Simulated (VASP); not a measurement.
# HgPt (P4/mmm) in VASP: relaxation of the atoms with r2SCAN

Aim: the relaxation of the atoms of HgPt with r2SCAN.

Program: VASP 6.6.1. These are calculated values, not measurements. Logs are shortened: lines on timing, memory, paths and dates and some standing lists are left out, and cuts for length are marked.

### Step 1. The cell of the first run

Symmetry: P4/mmm, No. 123, tetragonal system. Conventional cell: a = 2.982 Å, b = 2.982 Å, c = 3.881 Å, α = 90.00°, β = 90.00°, γ = 90.00°. Within 3.9 Å of Hg (site symmetry 4/mmm) lie 8 Pt at 2.87 Å and 6 Hg at 2.98 to 3.88 Å. Within 3.9 Å of Pt (site symmetry 4/mmm) lie 8 Hg at 2.87 Å and 6 Pt at 2.98 to 3.88 Å.

### Step 2. Relaxation of the atoms, r2SCAN

POSCAR reads:

```
HgPt
1.0
    2.9815439100      0.0000000000      0.0000000000
    0.0000000000      2.9815439100      0.0000000000
    0.0000000000      0.0000000000      3.8805803300
Hg Pt
1 1
Direct
    0.0000000000      0.0000000000      0.0000000000
    0.5000000000      0.5000000000      0.5000000000
```

INCAR.step1 reads:

```
ALGO = Normal
EDIFF = 1E-4
ENCUT = 520
GGA = PE
ISMEAR = -1
LASPH = T
LCHARG = F
LREAL = F
LWAVE = T
NELM = 100
PREC = Accurate
SIGMA = 0.1
```

INCAR.step2 reads:

```
ALGO = Normal
EDIFF = 1E-6
EDIFFG = -0.01
ENCUT = 520
IBRION = 2
ISIF = 2
ISMEAR = -1
ISTART = 1
LASPH = T
LCHARG = F
LMIXTAU = T
LREAL = F
LWAVE = F
METAGGA = R2SCAN
NELM = 100
NSW = 50
PREC = Accurate
SIGMA = 0.1
```

KPOINTS reads:

```
k-points
0
Gamma
  11 11 9
```

Potentials or basis: VASP PAW PBE potentials, release 64 (Hg, Pt).

Launch:

```
cat potpaw_PBE.64/Hg/POTCAR potpaw_PBE.64/Pt/POTCAR > POTCAR
cp INCAR.step1 INCAR
mpirun -np 1 vasp_std > vasp.out
cp INCAR.step2 INCAR
mpirun -np 1 vasp_std > vasp.out
```

OUTCAR:

```text
EDIFF = 1E-6
   EDIFFG = -0.01
   ENCUT = 520
   IBRION = 2
   ISIF = 2
   ISMEAR = -1
   ISTART = 1
   LASPH = T
   LREAL = F
   METAGGA = R2SCAN
   NELM = 100
   NSW = 50
   PREC = Accurate

 ion  position               nearest neighbor table
   1  0.000  0.000  0.000-   2 2.87   2 2.87   2 2.87   2 2.87   2 2.87   2 2.87   2 2.87   2 2.87

   2  0.500  0.500  0.500-   1 2.87   1 2.87   1 2.87   1 2.87   1 2.87   1 2.87   1 2.87   1 2.87

  LATTYP: Found a simple tetragonal cell.
 ALAT       =     2.9815439100
 C/A-ratio  =     1.3015338520

  Lattice vectors:

 A1 = (   2.9815439100,   0.0000000000,   0.0000000000)
 A2 = (   0.0000000000,   2.9815439100,   0.0000000000)
 A3 = (   0.0000000000,   0.0000000000,   3.8805803300)

Analysis of symmetry for initial positions (statically):
=====================================================================
 Subroutine PRICEL returns:
 Original cell was already a primitive cell.

 Routine SETGRP: Setting up the symmetry group for a
 simple tetragonal supercell.

 Subroutine GETGRP returns: Found 16 space group operations
 (whereof 16 operations were pure point group operations)
 out of a pool of 16 trial point group operations.

The static configuration has the point symmetry D_4h.

Analysis of symmetry for dynamics (positions and initial velocities):
=====================================================================
 Subroutine PRICEL returns:
 Original cell was already a primitive cell.

 Routine SETGRP: Setting up the symmetry group for a
 simple tetragonal supercell.

 Subroutine GETGRP returns: Found 16 space group operations
 (whereof 16 operations were pure point group operations)
 out of a pool of 16 trial point group operations.

The dynamic configuration has the point symmetry D_4h.

 Subroutine INISYM returns: Found 16 space group operations
 (whereof 16 operations are pure point group operations),
 and found     1 'primitive' translations

----------------------------------------------------------------------------------------

                                     Primitive cell

  volume of cell :      34.4968

  direct lattice vectors                    reciprocal lattice vectors
     2.981543910  0.000000000  0.000000000     0.335396704  0.000000000  0.000000000
     0.000000000  2.981543910  0.000000000     0.000000000  0.335396704  0.000000000
     0.000000000  0.000000000  3.880580330     0.000000000  0.000000000  0.257693416

  length of vectors
[... 95 lines left out ...]
   EMIN   =  10.00;   EMAX   =-10.00  energy-range for DOS
   EFERMI =   0.00;   METHOD = LEGACY
   ISMEAR =    -1;   SIGMA  =   0.10  broadening in eV -4-tet -1-fermi 0-gaus
   EFERMI_NEDOS =   21; number of points for ismear=-14 and -15
   IALGO  =     38    algorithm
   IMIX   =      4    mixing-type and parameters
     AMIX     =   0.40;   BMIX     =  1.00
     AMIX_MAG =   1.60;   BMIX_MAG =  1.00
  volume/ion in A,a.u.               =      17.25       116.40
  Fermi-wavevector in a.u.,A,eV,Ry     =   1.409146  2.662900 27.016990  1.985693
  Thomas-Fermi vector in A             =   2.531232
   LORBIT       =      0    0 simple, 1 ext, 2 COOP (PROOUT), +10 PAW based schemes
   METAGGA = R2SCAN    functional components
   LHFCALC =     F    Hartree Fock is set to
   AEXX    =    0.0000 exact exchange contribution
   IVDW    =     0    specifies the selected vdW correction
   LEPSILON=     F    determine dielectric tensor
   LRPA    =     F    only Hartree local field effects (RPA)
 conjugate gradient relaxation of ions
 non-spin polarized calculation
  energy-cutoff  :      520.00
  volume of cell :       34.50
 maximum number of plane-waves:       950
 NGX is ok and might be reduce to    24
   NGX = 11   NGY = 11   NGZ = 15

 number of electron      21.9999998 magnetization

 Free energy of the ion-electron system (eV)
  ---------------------------------------------------
  ext. energy  EPLUGINS =         0.00000000
  ---------------------------------------------------
  free energy    TOTEN  =      -100.81030641 eV

  energy without entropy =     -100.79457790  energy(sigma->0) =     -100.80244216

 E-fermi :   7.0551     XC(G=0): -13.6120

 val. band max:        7.0032736962   @ k =   0.4545   0.2727   0.2222
 cond. band min:       7.0994230860   @ k =   0.4545   0.0909   0.4444
 fundamental gap:      0.0961493898
 Fermi energy:         7.0551244895

 k-point     1 :       0.0000    0.0000    0.0000
  band No.  band energies     occupation
      1      -3.6684      2.00000
      2      -2.0468      2.00000
      3      -1.7894      2.00000
      4      -0.3284      2.00000
      5      -0.3284      2.00000
      6       0.2750      2.00000
      7       3.0267      2.00000
      8       3.8717      2.00000
      9       5.7923      1.99999
     10       5.7923      1.99999
     11       6.0660      1.99990
     12       8.6727      0.00000
     13      13.7709      0.00000
     14      16.0046      0.00000
[... 401 lines left out ...]
      2      -1.7390      2.00000
      3      -1.3717      2.00000
      4      -0.5379      2.00000
      5      -0.2283      2.00000
      6       0.0771      2.00000
      7       3.1729      2.00000
      8       3.9202      2.00000
      9       4.3869      2.00000
     10       5.4098      2.00000
     11       5.7619      2.00000
     12       9.5968      0.00000
     13      12.1795      0.00000
     14      16.6599      0.00000
     15      17.6880      0.00000

 [... further k-points ...]

------------------------ aborting loop because EDIFF is reached ----------------------------------------

  FORCE on cell =-STRESS in cart. coord.  units (eV):
  Direction    XX          YY          ZZ          XY          YZ          ZX
  --------------------------------------------------------------------------------------
  -------------------------------------------------------------------------------------
  Total        1.0784593      1.0784593      1.1606710      0.0000000     -0.0000000      0.0000000
  in kB       50.0881807     50.0881807     53.9064366      0.0000000     -0.0000000      0.0000000
  external PRESSURE =      51.3609326 kB  Pullay stress =       0.0000000 kB

 VOLUME and BASIS-vectors are now :
 -----------------------------------------------------------------------------
  energy-cutoff  :      520.00
  volume of cell :       34.50
      direct lattice vectors                 reciprocal lattice vectors
     2.981543910  0.000000000  0.000000000     0.335396704  0.000000000  0.000000000
     0.000000000  2.981543910  0.000000000     0.000000000  0.335396704  0.000000000
     0.000000000  0.000000000  3.880580330     0.000000000  0.000000000  0.257693416

 POSITION                                       TOTAL-FORCE (eV/Angst)
 -----------------------------------------------------------------------------------
      0.00000      0.00000      0.00000         0.000000      0.000000      0.000000
      1.49077      1.49077      1.94029         0.000000      0.000000      0.000000
 -----------------------------------------------------------------------------------
    total drift:                                0.000000      0.000000     -0.000000

  FREE ENERGIE OF THE ION-ELECTRON SYSTEM (eV)
  ---------------------------------------------------
  free  energy   TOTEN  =      -100.8103064129 eV

  energy  without entropy=     -100.7945779014  energy(sigma->0) =     -100.80244216

 reached required accuracy - stopping structural energy minimisation
```

OUTCAR.step1:

```text
EDIFF = 1E-4
   ENCUT = 520
   GGA = PE
   ISMEAR = -1
   LASPH = T
   LREAL = F
[... 653 lines left out ...]
 -----------------------------------------------------------------------------------
      0.00000      0.00000      0.00000         0.000000      0.000000      0.000000
      1.49077      1.49077      1.94029         0.000000      0.000000      0.000000
 -----------------------------------------------------------------------------------
    total drift:                                0.000000      0.000000     -0.000000

  FREE ENERGIE OF THE ION-ELECTRON SYSTEM (eV)
  ---------------------------------------------------
  free  energy   TOTEN  =        -6.1073108056 eV

  energy  without entropy=       -6.0904183427  energy(sigma->0) =       -6.09886457
```

OSZICAR.step1:

```text
N       E                     dE             d eps       ncg     rms          rms(c)
DAV:   1     0.146838964115E+03    0.14684E+03   -0.12028E+04  3214   0.145E+03
DAV:   2    -0.351031944142E+01   -0.15035E+03   -0.14449E+03  3353   0.333E+02
DAV:   3    -0.640843140255E+01   -0.28981E+01   -0.28862E+01  3843   0.516E+01
DAV:   4    -0.641821980002E+01   -0.97884E-02   -0.97842E-02  3682   0.264E+00
DAV:   5    -0.641829328832E+01   -0.73488E-04   -0.73487E-04  3976   0.263E-01    0.128E+01
DAV:   6    -0.615166383683E+01    0.26663E+00   -0.51560E-01  3850   0.119E+01    0.896E+00
DAV:   7    -0.611325035558E+01    0.38413E-01   -0.23182E-01  3472   0.459E+00    0.220E+00
DAV:   8    -0.610786178415E+01    0.53886E-02   -0.32156E-02  3668   0.162E+00    0.651E-01
DAV:   9    -0.610729956441E+01    0.56222E-03   -0.35991E-03  3605   0.975E-01    0.146E-01
DAV:  10    -0.610731080559E+01   -0.11241E-04   -0.14728E-04  2713   0.111E-01
   1 F= -.61073108E+01 E0= -.60988646E+01  d E =-.168925E-01
```

It took 51 s on 1 thread of Intel Xeon 6975P-C (Granite Rapids), shared host; peak memory 0.2 GiB.

Results:

| Item | Value |
| --- | --- |
| Free energy | -100.8103 eV |
| Pressure after relaxing | 5.1 GPa |
| Band gap on the k mesh | zero (bands 11 and 12 overlap by 3.40 eV) |

Final structure:
```
CELL_PARAMETERS angstrom
2.98154 0.00000 0.00000
0.00000 2.98154 0.00000
0.00000 0.00000 3.88058
ATOMIC_POSITIONS crystal
Hg 0.00000 0.00000 0.00000
Pt 0.50000 0.50000 0.50000
```

Levels at points of the mesh, in eV from the Fermi level:
| k point | band 7 | band 8 | band 9 | band 10 | band 11 | band 12 | band 13 | band 14 | band 15 |
| --- | --- | --- | --- | --- | --- | --- | --- | --- | --- |
| (0.00, 0.00, 0.00) | -4.03 | -3.18 | -1.26 | -1.26 | -0.99 | 1.62 | 6.72 | 8.95 | 8.95 |

Caveat: the relaxation stopped at its first step, so nothing moved; the PAW data sets were made with another functional, which shifts forces and pressure a little; spin-orbit coupling is left out, which moves the levels of the heavy elements.
